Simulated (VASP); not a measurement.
# La2PI2 (P-3m1) in VASP: single point with PBEsol

Aim: the single point of La2PI2 with PBEsol.

Everything below comes from runs of VASP 6.6.1. Logs are shortened: lines on timing, memory, paths and dates and some standing lists are left out, and cuts for length are marked.

**1. The cell of the first run**

It takes space group P-3m1 (No. 164, trigonal). The conventional cell has a = 4.341 Å, b = 4.341 Å, c = 11.072 Å, α = 90.00°, β = 90.00°, γ = 120.00°. Within 3.9 Å of La (site symmetry 3m) lie 3 P at 2.98 Å and 3 I at 3.29 Å. P (site symmetry -3m) has 6 La at 2.98 Å within 3.9 Å. Within 4.3 Å of I (site symmetry 3m) lie 3 La at 3.29 Å.

**2. Single point, PBEsol**

INCAR reads:

```
SYSTEM = La2PI2
ALGO = Normal ; EDIFF = 1E-6
ENCUT = 520 ; GGA = PS
ISIF = 2 ; ISMEAR = 1
LASPH = .TRUE. ; LCHARG = .FALSE.
LREAL = .FALSE. ; LWAVE = .FALSE.
NBANDS = 28 ; NELM = 100
PREC = Accurate ; SIGMA = 0.1
```

KPOINTS reads:

```
k-points
0
G
  6 6 2
  0 0 0
```

POSCAR reads:

```
La2PI2
1.0
    4.3405850000      0.0000000000      0.0000000000
   -2.1702920000      3.7590570000      0.0000000000
    0.0000000000      0.0000000000     11.0718330000
La P I
2 1 2
Direct
    0.3333333333      0.6666666667      0.8545890000
    0.6666666667      0.3333333333      0.1454110000
    0.0000000000      0.0000000000      0.0000000000
    0.6666666667      0.3333333333      0.6616500000
    0.3333333333      0.6666666667      0.3383500000
```

Potentials or basis: VASP PAW PBE potentials, release 64 (La, P, I).

Launch:

```bash
cat potpaw_PBE.64/La/POTCAR potpaw_PBE.64/P/POTCAR potpaw_PBE.64/I/POTCAR > POTCAR
mpirun -np 1 vasp_std > vasp.out
```

OUTCAR:

```text
SYSTEM = La2PI2
   EDIFF = 1E-6
   ENCUT = 520
   GGA = PS
   ISIF = 2
   ISMEAR = 1
   LASPH = .TRUE.
   LREAL = .FALSE.
   NELM = 100
   PREC = Accurate

 ion  position               nearest neighbor table
   1  0.333  0.667  0.855-   3 2.98   3 2.98   3 2.98   4 3.29   4 3.29   4 3.29
   2  0.667  0.333  0.145-   3 2.98   3 2.98   3 2.98   5 3.29   5 3.29   5 3.29
   3  0.000  0.000  0.000-   1 2.98   2 2.98   1 2.98   2 2.98   2 2.98   1 2.98
   4  0.667  0.333  0.662-   1 3.29   1 3.29   1 3.29
   5  0.333  0.667  0.338-   2 3.29   2 3.29   2 3.29

  LATTYP: Found a hexagonal cell.
 ALAT       =     4.3405850000
 C/A-ratio  =     2.5507697695

  Lattice vectors:

 A1 = (   4.3405850000,   0.0000000000,   0.0000000000)
 A2 = (  -2.1702920000,   3.7590570000,   0.0000000000)
 A3 = (   0.0000000000,   0.0000000000,  11.0718330000)

Analysis of symmetry for initial positions (statically):
=====================================================================
 Subroutine PRICEL returns:
 Original cell was already a primitive cell.

 Routine SETGRP: Setting up the symmetry group for a
 hexagonal supercell.

 Subroutine GETGRP returns: Found 12 space group operations
 (whereof 12 operations were pure point group operations)
 out of a pool of 24 trial point group operations.

The static configuration has the point symmetry D_3d.

Analysis of symmetry for dynamics (positions and initial velocities):
=====================================================================
 Subroutine PRICEL returns:
 Original cell was already a primitive cell.

 Routine SETGRP: Setting up the symmetry group for a
 hexagonal supercell.

 Subroutine GETGRP returns: Found 12 space group operations
 (whereof 12 operations were pure point group operations)
 out of a pool of 24 trial point group operations.

The dynamic configuration has the point symmetry D_3d.

 Subroutine INISYM returns: Found 12 space group operations
 (whereof 12 operations are pure point group operations),
 and found     1 'primitive' translations

----------------------------------------------------------------------------------------

                                     Primitive cell

  volume of cell :     180.6536

  direct lattice vectors                    reciprocal lattice vectors
     4.340585000  0.000000000  0.000000000     0.230383693  0.133012052  0.000000000
    -2.170292000  3.759057000  0.000000000     0.000000000  0.266024165  0.000000000
     0.000000000  0.000000000 11.071833000     0.000000000  0.000000000  0.090319281

  length of vectors
     4.340585000  4.340584856 11.071833000     0.266024156  0.266024165  0.090319281

  position of ions in fractional coordinates (direct lattice)
     0.333333333  0.666666667  0.854589000
     0.666666667  0.333333333  0.145411000
     0.000000000  0.000000000  0.000000000
     0.666666667  0.333333333  0.661650000
     0.333333333  0.666666667  0.338350000

  ion indices of the primitive-cell ions
   primitive index   ion index
                 1           1
                 2           2
                 3           3
                 4           4
                 5           5

----------------------------------------------------------------------------------------

 KPOINTS: k-points

Automatic generation of k-mesh.
 Grid dimensions read from file:
 generate k-points for:    6    6    2

 Generating k-lattice:

  Cartesian coordinates                     Fractional coordinates (reciprocal lattice)
     0.038397282  0.022168675  0.000000000     0.166666667 -0.000000000  0.000000000
     0.000000000  0.044337361  0.000000000     0.000000000  0.166666667  0.000000000
     0.000000000  0.000000000  0.045159641     0.000000000  0.000000000  0.500000000

  Length of vectors
     0.044337359  0.044337361  0.045159641

  Shift w.r.t. Gamma in fractional coordinates (k-lattice)
     0.000000000  0.000000000  0.000000000

 Subroutine IBZKPT returns following result:
 ===========================================

 Found     14 irreducible k-points:

 Following reciprocal coordinates:
            Coordinates               Weight
  0.000000  0.000000  0.000000      1.000000
  0.166667  0.000000  0.000000      6.000000
  0.333333  0.000000  0.000000      6.000000
  0.500000  0.000000  0.000000      3.000000
  0.166667  0.166667  0.000000      6.000000
  0.333333  0.166667  0.000000     12.000000
  0.333333  0.333333  0.000000      2.000000
  0.000000  0.000000  0.500000      1.000000
  0.166667  0.000000  0.500000      6.000000
  0.333333  0.000000  0.500000      6.000000
  0.500000  0.000000  0.500000      3.000000
  0.166667  0.166667  0.500000      6.000000
  0.333333  0.166667  0.500000     12.000000
  0.333333  0.333333  0.500000      2.000000
   k-points           NKPTS =     14   k-points in BZ     NKDIM =     14   number of bands    NBANDS=     28
   number of dos      NEDOS =    301   number of ions     NIONS =      5
   total plane-waves  NPLWV =  86016
   dimension x,y,z NGX =    32 NGY =   32 NGZ =   84
   dimension x,y,z NGXF=    64 NGYF=   64 NGZF=  168
   ions per type =               2   1   2
   NGX,Y,Z   is equivalent  to a cutoff of  12.26, 12.26, 12.61 a.u.
   NGXF,Y,Z  is equivalent  to a cutoff of  24.51, 24.51, 25.23 a.u.
 SYSTEM =  La2PI2
   PREC   = accura    normal or accurate (medium, high low for compatibility)
   ISTART =      0    job   : 0-new  1-cont  2-samecut
   ICHARG =      2    charge: 1-file 2-atom 10-const
   ISPIN  =      1    spin polarized calculation?
   LNONCOLLINEAR =      F non collinear calculations
   LSORBIT =      F    spin-orbit coupling
   LASPH  =      T    aspherical Exc in radial PAW
   ENCUT  =  520.0 eV  38.22 Ry    6.18 a.u.   8.07  8.07 20.59*2*pi/ulx,y,z
   NELM   =    100;   NELMIN=  2; NELMDL= -5     # of ELM steps
   EDIFF  = 0.1E-05   stopping-criterion for ELM
   LREAL  =      F    real-space projection
   EDIFFG = 0.1E-04   stopping-criterion for IOM
   NSW    =      0    number of steps for IOM
   IBRION =     -1    ionic relax: 0-MD 1-quasi-New 2-CG
   NFREE  =      0    steps in history (QN), initial steepest desc. (CG)
   ISIF   =      2    stress and relaxation
   ISYM   =      2    0-nonsym 1-usesym 2-fastsym
   POTIM  = 0.5000    time-step for ionic-motion
   TEBEG  =    0.0;   TEEND  =   0.0 temperature during run
   PSTRESS=    0.0 pullay stress
   NELECT =      41.0000    total number of electrons
   NUPDOWN=      -1.0000    fix difference up-down
   EMIN   =  10.00;   EMAX   =-10.00  energy-range for DOS
   EFERMI =   0.00;   METHOD = LEGACY
   ISMEAR =     1;   SIGMA  =   0.10  broadening in eV -4-tet -1-fermi 0-gaus
   EFERMI_NEDOS =   21; number of points for ismear=-14 and -15
   IALGO  =     38    algorithm
   IMIX   =      4    mixing-type and parameters
     AMIX     =   0.40;   BMIX     =  1.00
     AMIX_MAG =   1.60;   BMIX_MAG =  1.00
  volume/ion in A,a.u.               =      36.13       243.82
  Fermi-wavevector in a.u.,A,eV,Ry     =   0.998590  1.887061 13.567485  0.997182
  Thomas-Fermi vector in A             =   2.130824
   LORBIT       =      0    0 simple, 1 ext, 2 COOP (PROOUT), +10 PAW based schemes
   GGA     = PS    functional components
   LHFCALC =     F    Hartree Fock is set to
   AEXX    =    0.0000 exact exchange contribution
   IVDW    =     0    specifies the selected vdW correction
   LEPSILON=     F    determine dielectric tensor
   LRPA    =     F    only Hartree local field effects (RPA)
 non-spin polarized calculation
 Methfessel and Paxton  Order N= 1 SIGMA  =   0.10
  energy-cutoff  :      520.00
  volume of cell :      180.65
 maximum number of plane-waves:      4894
   NGX = 17   NGY = 17   NGZ = 41

 number of electron      41.0000000 magnetization

 Free energy of the ion-electron system (eV)
  ---------------------------------------------------
  ext. energy  EPLUGINS =         0.00000000
  ---------------------------------------------------
  free energy    TOTEN  =       -27.89158661 eV

  energy without entropy =      -27.88726201  energy(sigma->0) =      -27.89014508

 E-fermi :   5.6366     XC(G=0):  -8.8283

 val. band max:        5.6219471294   @ k =   0.3333   0.1667   0.5000
 cond. band min:       5.7718727474   @ k =   0.1667   0.1667   0.5000
 fundamental gap:      0.1499256180
 Fermi energy:         5.6365584771

 k-point     1 :       0.0000    0.0000    0.0000
  band No.  band energies     occupation
      1     -27.3172      2.00000
      2     -27.2779      2.00000
      3     -11.4238      2.00000
      4     -11.0162      2.00000
      5     -10.9115      2.00000
      6     -10.9115      2.00000
[... 20 lines left out ...]
     27       7.4225     -0.00000
     28       7.4451     -0.00000

 k-point     2 :       0.1667    0.0000    0.0000
  band No.  band energies     occupation
      1     -27.3085      2.00000
      2     -27.2740      2.00000
      3     -11.3688      2.00000
      4     -11.0988      2.00000
      5     -10.9849      2.00000
      6     -10.9451      2.00000
[... 20 lines left out ...]
     27       7.4214     -0.00000
     28       7.4484     -0.00000

 k-point     3 :       0.3333    0.0000    0.0000
  band No.  band energies     occupation
      1     -27.2897      2.00000
      2     -27.2674      2.00000
      3     -11.3566      2.00000
      4     -11.2436      2.00000
      5     -11.1210      2.00000
      6     -11.0034      2.00000
[... 20 lines left out ...]
     27       7.4051     -0.00000
     28       7.4781     -0.00000

 k-point     4 :       0.5000    0.0000    0.0000
  band No.  band energies     occupation
      1     -27.2783      2.00000
      2     -27.2660      2.00000
      3     -11.4541      2.00000
      4     -11.2942      2.00000
      5     -11.0752      2.00000
      6     -11.0305      2.00000
[... 268 lines left out ...]
     27       7.4143     -0.00000
     28       7.4545     -0.00000

 k-point    13 :       0.3333    0.1667    0.5000
  band No.  band energies     occupation
      1     -27.2785      2.00000
      2     -27.2658      2.00000
      3     -11.3838      2.00000
      4     -11.2696      2.00000
      5     -11.1127      2.00000
      6     -11.0596      2.00000
[... 20 lines left out ...]
     27       7.4397     -0.00000
     28       7.4974     -0.00000

 k-point    14 :       0.3333    0.3333    0.5000
  band No.  band energies     occupation
      1     -27.2690      2.00000
      2     -27.2690      2.00000
      3     -11.3018      2.00000
      4     -11.2528      2.00000
      5     -11.2528      2.00000
      6     -11.0723      2.00000
[... 20 lines left out ...]
     27       7.4370     -0.00000
     28       7.4971     -0.00000

------------------------ aborting loop because EDIFF is reached ----------------------------------------

  FORCE on cell =-STRESS in cart. coord.  units (eV):
  Direction    XX          YY          ZZ          XY          YZ          ZX
  --------------------------------------------------------------------------------------
  -------------------------------------------------------------------------------------
  Total       -2.1171581     -2.1171582     -1.9613108     -0.0000003      0.0000000     -0.0000000
  in kB      -18.7766089    -18.7766101    -17.3944338     -0.0000025      0.0000000     -0.0000000
  external PRESSURE =     -18.3158843 kB  Pullay stress =       0.0000000 kB

 VOLUME and BASIS-vectors are now :
 -----------------------------------------------------------------------------
  energy-cutoff  :      520.00
  volume of cell :      180.65
      direct lattice vectors                 reciprocal lattice vectors
     4.340585000  0.000000000  0.000000000     0.230383693  0.133012052  0.000000000
    -2.170292000  3.759057000  0.000000000     0.000000000  0.266024165  0.000000000
     0.000000000  0.000000000 11.071833000     0.000000000  0.000000000  0.090319281

 POSITION                                       TOTAL-FORCE (eV/Angst)
 -----------------------------------------------------------------------------------
      0.00000      2.50604      9.46187         0.000000      0.000000      0.015913
      2.17029      1.25302      1.60997         0.000000     -0.000000     -0.015913
      0.00000      0.00000      0.00000         0.000000      0.000000      0.000000
      2.17029      1.25302      7.32568        -0.000000     -0.000000      0.237456
      0.00000      2.50604      3.74615        -0.000000      0.000000     -0.237456
 -----------------------------------------------------------------------------------
    total drift:                                0.000000      0.000000     -0.000000

  FREE ENERGIE OF THE ION-ELECTRON SYSTEM (eV)
  ---------------------------------------------------
  free  energy   TOTEN  =       -27.8915866116 eV

  energy  without entropy=      -27.8872620063  energy(sigma->0) =      -27.89014508
```

Wall time 60 s (1 thread of Intel Xeon Platinum 8559C (Emerald Rapids), shared host); peak memory 0.33 GiB.

Results:

- Free energy: -27.8916 eV
- Pressure: -1.8 GPa
- Largest force: 0.237 eV/Å

Forces in eV/Å, atoms in the order of the input:
```
La   0.000  0.000  0.016
La   0.000  0.000 -0.016
P    0.000  0.000  0.000
I    0.000  0.000  0.237
I    0.000  0.000 -0.237
```

Caveat: the PAW data sets were made with another functional, which shifts forces and pressure a little; spin-orbit coupling is left out, which moves the levels of the heavy elements; an odd number of electrons without spin polarisation forces a metal; a magnetic or distorted state may lie lower.
